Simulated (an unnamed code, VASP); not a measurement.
# ZrS2 in two plane-wave programs, part 2 of 2

Wanted: the spread between two codes on one cell, functional and k mesh. The cell is taken from a series of VASP runs on this material, whose earlier steps may have relaxed, scaled or displaced it; both programs get it as it stands. Other levels of theory on this material are compared in a session of their own.

VASP 6.6.1 and the unnamed code.

So far. Step 2 (VASP: band structure, r2SCAN, spin-orbit coupling): The run ends at a pressure of 4.89 GPa, with forces up to 0.74 eV/Å.

## 3. The unnamed code: band structure, r2SCAN, spin-orbit coupling

Level of this step: the unnamed code beside VASP: Kohn-Sham DFT, plane waves, r2SCAN, spin-orbit coupling (unnamed code).

The unnamed code runs on its fully relativistic PAW (standard-fr) files.

The same cell, functional, mesh and smearing now go to the unnamed code, which takes its cutoff from its data sets.

The input, input.yaml:

```yaml
crystal:
  lattice:
    - [3.6614999931, 0.0, 0.0]
    - [-1.8307499965, 3.17095201, 0.0]
    - [0.0, 0.0, 5.827]
  atoms:
    - { symbol: Zr, position: [0.0, 0.0, 0.0] }
    - { symbol: S, position: [0.3333333333, 0.6666666667, 0.23790997] }
    - { symbol: S, position: [0.6666666667, 0.3333333333, 0.76209003] }
hamiltonian:
  xc: r2scan
  pseudopotentials: { kind: paw_fr }
magnetization:
  noncollinear: true
  spin_orbit: true
kpoints:
  mp_grid: { grid: [6, 6, 4] }
  band_path:
    path:
      - [0.0, 0.0, 0.0]
      - [0.11111, 0.0, 0.0]
      - [0.16667, 0.0, 0.0]
      - [0.33333, 0.0, 0.0]
      - [0.5, 0.0, 0.0]
      - [0.46296, 0.07407, 0.0]
      - [0.40741, 0.18519, 0.0]
      - [0.35185, 0.2963, 0.0]
      - [0.2963, 0.2963, 0.0]
      - [0.18519, 0.18519, 0.0]
      - [0.07407, 0.07407, 0.0]
      - [0.0, 0.0, 0.0]
      - [0.0, 0.0, 0.16667]
      - [0.0, 0.0, 0.33333]
      - [0.0, 0.0, 0.5]
      - [0.11111, 0.0, 0.5]
      - [0.33333, 0.0, 0.5]
      - [0.5, 0.0, 0.5]
      - [0.46296, 0.07407, 0.5]
      - [0.40741, 0.18519, 0.5]
      - [0.35185, 0.2963, 0.5]
      - [0.2963, 0.2963, 0.5]
      - [0.18519, 0.18519, 0.5]
      - [0.07407, 0.07407, 0.5]
      - [0.5, 0.0, 0.5]
      - [0.5, 0.0, 0.33333]
      - [0.5, 0.0, 0.16667]
      - [0.5, 0.0, 0.0]
      - [0.33333, 0.33333, 0.11111]
      - [0.33333, 0.33333, 0.27778]
      - [0.33333, 0.33333, 0.5]
    npoints: 1
scf:
  occupations: { method: gaussian, width: 0.03 }
  n_extra_bands: 14
output:
  forces: true
  stress: true
  eigenvalues: true
```

Started as:

```bash
$ dft run input.yaml --threads 2 --pin off --max-ram 4608MiB --backend cpu --events-out ev --progress --plain --runs-dir out
```

Numbers of over 12 decimals in the logs are rounded to 6 here.

What it wrote:

```text
scf.n_extra_bands = 14 over 24 filled bands (N_el = 24.0): the run solves 38 bands
Engine: dft, aarch64-unknown-linux-gnu
Pseudopotentials: kind: paw_fr
Pseudopotential: Zr, paw_fr, valence charge 12, recommended cutoff 500 eV (meta_gga), Zr.paw#standard-fr
Pseudopotential: S, paw_fr, valence charge 6, recommended cutoff 500 eV (meta_gga), S.paw#standard-fr
Functional definition: r2SCAN
  parameter k0 = 0.174
  parameter k1 = 0.065
  parameter a1 = 4.9479
  exchange = r2scan_x(k0 = k0, k1 = k1, a1 = a1)
  correlation = r2scan_c
non-collinear run that drives no moment, with spin-orbit: no starting moment large enough to seed its density (crystal.atoms[].spin), no starting occupations that ask for one, no magnetisation constraint and no magnetic field, so the semilocal B_xc is pinned to zero
Crystal: 3 atoms, lattice volume = 67.654 Å³
Basis set: ecut = 500 eV, 1725 PW (Γ), exchange–correlation on 108×108×180 points (64 copies of the dense FFT grid, shifted against one another)
Bands: 38, of which v1, the nominal top of the filled ones, is band 24 counted from 1 (23 counted from 0)
Symmetry: 12 space group operations + 12 with time reversal
Magnetic group: BNS 164.86 (UNI 1316), of the structure as read, at distance tolerance 4.1e-5 Å
k-points: 24 of 144
Projection manifold: j_resolved (fully-relativistic pseudo-atomic orbitals)
Non-local potential: Zr, projectors of the file, l = 0: 3, l = 1: 4, l = 2: 4, l = 3: 4
Non-local potential: S, projectors of the file, l = 0: 2, l = 1: 4, l = 2: 4
PAW form: soft (Blöchl's): semilocal exchange-correlation on the pseudo side does not see the compensation charge
PAW frozen core: Zr, regenerated for the run's functional (the file was generated under x = pbe(κ = 0.804, μ = 0.219515), c = pbe(β = 0.066725))
PAW frozen core: S, regenerated for the run's functional (the file was generated under x = pbe(κ = 0.804, μ = 0.219515), c = pbe(β = 0.066725))
PAW one-centre angular grid: Zr, 590 points (default); XC on 224 Gauss nodes
PAW one-centre angular grid: S, 302 points (default); XC on 160 Gauss nodes
Initial density: superposition of atomic densities (chi_scale 0.1, normalization cell, long waves kept (reshape's long-wave potential 0.05 eV rms))
Initial wavefunctions: pseudopotential atomic-orbital guess
Functional: x = r2scan, c = r2scan; τ floored in thin density (d = 2e-4 eV/Å³)
SCF iter   1: F=—  HF=-6006.986282 eV  |F-HF|=—  |Δ(HF+E_count)|=         —  Δρ=4.41e-2  dr2=3.60e0  dr2_τ=2.42e-2  dr2_m=0.00e0 (ungated)  ethr=3.10e-3  |M|=0.00e0 ∫|m|=0.00e0 μB  |m|>n=0.0e0 m-floor=0.0e0 τ_xc=0.0e0  β_m=0.30  ⟨swp⟩=7.1  Hψ=2344  notcnv=0  defer=38
preconditioner: auto → Resta (q_TF=auto, 2.296 Å⁻¹)  ε∞=4.2  [insulator: Δε(μ)=1.083 eV  Ē_g=10.116 eV  σ=0.030 eV  W_gap=1.00  n_scr=22 (ndim 8)  ℏωp=18.1 eV  f_vac=0.000  D(μ)=0.00/eV (n_scr^D=0)  ε∞_Penn≈4.2]
spin=Noncollinear: Resta preconditioning applied to the charge; magnetization (m_x, m_y, m_z) channels mix plain (no charge-response kernel on spin).
SCF iter   2: F=—  HF=-6006.564056 eV  |F-HF|=—  |Δ(HF+E_count)|=   4.22e-1  Δρ=2.97e-2  dr2=1.27e0  dr2_τ=2.29e-3  dr2_m=0.00e0 (ungated)  ethr=3.10e-3  |M|=0.00e0 ∫|m|=0.00e0 μB  |m|>n=0.0e0 m-floor=0.0e0 τ_xc=0.0e0  β_m=0.52  ⟨swp⟩=2.2  Hψ=679  notcnv=0  defer=194
SCF iter   3: F=—  HF=-6006.355945 eV  |F-HF|=—  |Δ(HF+E_count)|=   2.08e-1  Δρ=9.28e-3  dr2=6.90e-2  dr2_τ=3.25e-3  dr2_m=0.00e0 (ungated)  ethr=3.10e-3  |M|=0.00e0 ∫|m|=0.00e0 μB  |m|>n=0.0e0 m-floor=0.0e0 τ_xc=0.0e0  β_m=0.57  ⟨swp⟩=2.0  Hψ=604  notcnv=0  defer=194
SCF iter   4: F=—  HF=-6006.366553 eV  |F-HF|=—  |Δ(HF+E_count)|=   1.06e-2  Δρ=3.89e-3  dr2=8.70e-3  dr2_τ=5.08e-5  dr2_m=0.00e0 (ungated)  ethr=2.87e-4  |M|=0.00e0 ∫|m|=0.00e0 μB  |m|>n=0.0e0 m-floor=0.0e0 τ_xc=0.0e0  β_m=0.79  ⟨swp⟩=2.1  Hψ=596  notcnv=0  defer=194
SCF iter   5: F=—  HF=-6006.369019 eV  |F-HF|=—  |Δ(HF+E_count)|=   2.47e-3  Δρ=4.31e-4  dr2=1.51e-4  dr2_τ=2.37e-6  dr2_m=0.00e0 (ungated)  ethr=3.62e-5  |M|=0.00e0 ∫|m|=0.00e0 μB  |m|>n=0.0e0 m-floor=0.0e0 τ_xc=0.0e0  β_m=0.89  ⟨swp⟩=2.6  Hψ=634  notcnv=0  defer=194
SCF iter   6: F=—  HF=-6006.369121 eV  |F-HF|=—  |Δ(HF+E_count)|=   1.03e-4  Δρ=1.06e-4  dr2=9.01e-6  dr2_τ=2.77e-7  dr2_m=0.00e0 (ungated)  ethr=6.31e-7  |M|=0.00e0 ∫|m|=0.00e0 μB  |m|>n=0.0e0 m-floor=0.0e0 τ_xc=0.0e0  β_m=0.94  ⟨swp⟩=2.0  Hψ=517  notcnv=0  defer=194
SCF iter   7: F=—  HF=-6006.369146 eV  |F-HF|=—  |Δ(HF+E_count)|=   2.49e-5  Δρ=1.73e-5  dr2=2.93e-7  dr2_τ=5.25e-9  dr2_m=0.00e0 (ungated)  ethr=3.75e-8  |M|=0.00e0 ∫|m|=0.00e0 μB  |m|>n=0.0e0 m-floor=0.0e0 τ_xc=0.0e0  β_m=0.97  ⟨swp⟩=2.0  Hψ=590  notcnv=0  defer=194
SCF iter   8: F=-6006.369146 eV  HF=-6006.369146 eV  |F-HF|=6.88e-9  |Δ(HF+E_count)|=   1.55e-7  Δρ=3.37e-6  dr2=1.08e-8  dr2_τ=7.08e-11  dr2_m=0.00e0 (ungated)  ethr=4.17e-10  |M|=0.00e0 ∫|m|=0.00e0 μB  |m|>n=0.0e0 m-floor=0.0e0 τ_xc=0.0e0  ⟨swp⟩=12.8  Hψ=2628  notcnv=0
SCF 1 converged in 8 iterations: F = -6006.369146 eV  dr2 = 1.08e-8
  greatest PAW one-centre occupation: 0.988 electrons in one spin orbital (limit 2), on the Zr atom at site 0 (counted from 0), in its partial waves of l = 1
NSCF: frozen V_eff on 31 k-points
SCF converged after 8 iterations
Magnetization: |M| = 0.0000 μB,  M = (+0.0000, +0.0000, +0.0000) μB
Absolute magnetization: 0.0000 μB (∫|m|)
  site 0: m = (+0.0000, +0.0000, +0.0000) μB, |m| = 0.0000 μB  (R = 1.04 Å)
  site 1: m = (+0.0000, +0.0000, +0.0000) μB, |m| = 0.0000 μB  (R = 1.04 Å)
  site 2: m = (+0.0000, +0.0000, +0.0000) μB, |m| = 0.0000 μB  (R = 1.04 Å)
Free energy (F): -6006.369146 eV
Harris-Foulkes:  -6006.369146 eV  (|F-HF|=6.88e-9)
Internal energy: -6006.369146 eV  (E = F + TS)
E sigma→0 (E₀):  -6006.369146 eV
Fermi energy:    7.616496 eV
--- Per-component energies (eV) ---
  E_band       = -181.092250
  E_kinetic    = 548.486371
  E_local      = -1330.100801  (includes V_loc(G=0)·N_el)
  E_nonlocal   = 133.704309
  E_hartree    = 469.101901
  E_xc         = -341.319498
  E_vxc        = -402.639556  (∫ρ·V_xc dr)
  E_paw        = -4183.520517  (= ΣΔE_a)
  E_vpaw       = -89.975336  (= ΣTr[D̂ρ^β])
  E_aug_tail   = 0.000012  (compensation charges beyond the density's cutoff)
  E_vtau       = 21.228694  (kinetic-family band-sum trace: ∫τ·v_τ [+ j·A + Jᵃ·Aᵃ] dr)
  E_ewald      = -1302.336973
  E_core_change = -0.383951  (= ΣΔE_core)
  E_smearing   = -0.000000  (= −TS)
  E_closure    = 0.000000  (closes the sum)
  Σ components = -6006.369146   (vs F -6006.369146, Δ=0.00e0)
--- Forces (eV/Å), atoms counted from 1 ---
  atom   1  Zr    -0.00000000     0.00000000    -0.00000000
  atom   2  S      0.00000000    -0.00000000     0.73056422
  atom   3  S     -0.00000000     0.00000000    -0.73056422
  max |Σ_I F_I| component: 4.63e-18 eV/Å
--- Stress (GPa, compression-positive) ---
        4.789970       0.000000       0.000000
        0.000000       4.789970      -0.000000
        0.000000      -0.000000       5.647940
  P = ⅓ Tr σ = 5.0760 GPa (50.760 kbar)
--- Band table (eV; the first three rows and the last of 24) ---
  k-point 0: bands = [... 20 lower, 6.7932, 6.7932, 6.9417, 6.9417, 8.7652, 8.7652, 8.7729, 8.7729, ... 10 higher]
  k-point 1: bands = [... 20 lower, 6.6456, 6.6456, 6.7288, 6.7288, 8.7478, 8.7478, 8.7540, 8.7540, ... 10 higher]
  k-point 2: bands = [... 20 lower, 6.5812, 6.5812, 6.6658, 6.6658, 8.7296, 8.7296, 8.7347, 8.7347, ... 10 higher]
  k-point 23: bands = [... 20 lower, 5.0658, 5.0658, 5.0753, 5.0753, 9.5024, 9.5024, 10.2817, 10.2817, ... 10 higher]
```

Wall time 18 s (2 threads of Arm Neoverse V2, shared host); peak memory 0.62 GiB.

In the SCF lines HF is the Harris–Foulkes energy and dr2 the Hartree energy of the density residual, in eV; the loop may stop once dr2 is under the threshold and the program's other checks hold. Hψ counts applications of the Hamiltonian.

## 4. Comparison

Known differences besides the potentials themselves: spin-orbit coupling enters by fully relativistic files in the unnamed code and inside the spheres in VASP; VASP keeps PBE cores, the unnamed code makes them for the functional; the cutoff is 500 eV in the unnamed code and 350 eV in VASP. Total energies have different zeros and are not compared.

Both answers:

```csv
quantity,unnamed code,VASP,difference
pressure (GPa),5.08,4.89,+0.19
gap over the path points (eV),1.317,1.316,+0.001
```

Forces (eV/Å; atoms numbered as in POSCAR):

```csv
atom,"unnamed code x, y, z","VASP x, y, z"
Zr1,"0.000, 0.000, 0.000","0.000, 0.000, 0.000"
S2,"0.000, 0.000, 0.731","0.000, 0.000, 0.737"
S3,"0.000, 0.000, -0.731","0.000, 0.000, -0.737"
```

Levels at points of the path, from each program's valence-band top (eV; 8 filled, then empty):

```csv
k (reciprocal lattice),unnamed code,VASP
0.000 0.000 0.000,-3.25 -3.25 -0.28 -0.28 -0.18 -0.18 -0.03 -0.03 1.79 1.79 1.80 1.80 2.91 2.91,-3.24 -3.24 -0.28 -0.28 -0.18 -0.18 -0.03 -0.03 1.79 1.79 1.80 1.80 2.91 2.91
0.111 0.000 0.000,-3.17 -3.17 -1.00 -1.00 -0.56 -0.56 0.00 0.00 1.93 1.93 2.21 2.21 3.02 3.02,-3.16 -3.16 -1.00 -1.00 -0.56 -0.56 0.00 0.00 1.93 1.93 2.22 2.22 3.02 3.02
0.167 0.000 0.000,-3.08 -3.08 -1.67 -1.67 -0.84 -0.84 -0.06 -0.06 1.92 1.92 2.56 2.56 3.16 3.16,-3.07 -3.07 -1.67 -1.67 -0.84 -0.84 -0.06 -0.06 1.93 1.93 2.56 2.56 3.16 3.16
0.333 0.000 0.000,-3.04 -3.04 -2.83 -2.83 -1.38 -1.38 -1.00 -1.00 1.66 1.66 3.33 3.33 3.74 3.74,-3.05 -3.05 -2.82 -2.82 -1.38 -1.38 -1.00 -1.00 1.65 1.65 3.33 3.33 3.74 3.74
0.500 0.000 0.000,-2.76 -2.76 -2.57 -2.57 -1.90 -1.90 -1.43 -1.43 1.50 1.50 3.59 3.59 3.85 3.85,-2.76 -2.76 -2.58 -2.58 -1.90 -1.90 -1.43 -1.43 1.50 1.50 3.59 3.59 3.86 3.86
0.463 0.074 0.000,-2.54 -2.54 -2.52 -2.52 -1.84 -1.84 -1.66 -1.66 1.69 1.69 3.56 3.56 3.79 3.79,-2.55 -2.55 -2.52 -2.52 -1.84 -1.84 -1.66 -1.66 1.68 1.68 3.57 3.57 3.80 3.80
0.407 0.185 0.000,-2.62 -2.62 -2.31 -2.31 -2.30 -2.30 -1.60 -1.60 2.21 2.21 3.50 3.50 3.61 3.61,-2.62 -2.62 -2.31 -2.31 -2.31 -2.31 -1.60 -1.60 2.21 2.21 3.51 3.51 3.61 3.61
0.352 0.296 0.000,-3.41 -3.41 -2.21 -2.21 -2.20 -2.20 -1.52 -1.52 2.37 2.37 3.54 3.54 3.62 3.62,-3.41 -3.41 -2.22 -2.22 -2.20 -2.20 -1.52 -1.52 2.38 2.38 3.55 3.55 3.62 3.62
0.296 0.296 0.000,-3.29 -3.29 -2.27 -2.27 -2.22 -2.22 -1.48 -1.48 2.39 2.39 3.51 3.51 3.59 3.59,-3.29 -3.29 -2.28 -2.28 -2.22 -2.22 -1.48 -1.48 2.39 2.39 3.51 3.51 3.60 3.60
0.185 0.185 0.000,-3.37 -3.37 -2.56 -2.56 -1.98 -1.98 -0.69 -0.69 2.25 2.25 2.93 2.93 3.83 3.83,-3.37 -3.37 -2.56 -2.56 -1.98 -1.98 -0.70 -0.70 2.25 2.25 2.94 2.94 3.83 3.83
```

The forces differ by 3.1 meV/Å r.m.s., which is 0.9 % of the r.m.s. force of 0.35 eV/Å (both taken over all components). Among the levels compared at these points, filled levels agree within 8 meV and empty ones within 8 meV.

## 5. What came out

* difference in gap over the path points (band structure, r2SCAN, spin-orbit coupling): 0.0013 eV

What this shows: The difference in gap over the path points is 0.0013 eV (band structure, r2SCAN, spin-orbit coupling), within the 0.08 eV picked in this series as the mark of a large difference. 7 further runs of this series are not shown here. Such differences can come from data sets, numerical settings and the points named under the comparisons, not from the functional's error against experiment.

[Lines on the potential files, build, host, timing and source positions are cut from VASP's logs without a mark.]

[Logs are printed without paths, hosts, clocks, repeated set-up lines and the standing remarks that a program may print on its own settings, such as how far it seeks lower states.]

[Hosts, paths, dates, database ids (printed as entryN), source tags and the programs' standing remarks are cut or masked in the printed files.]
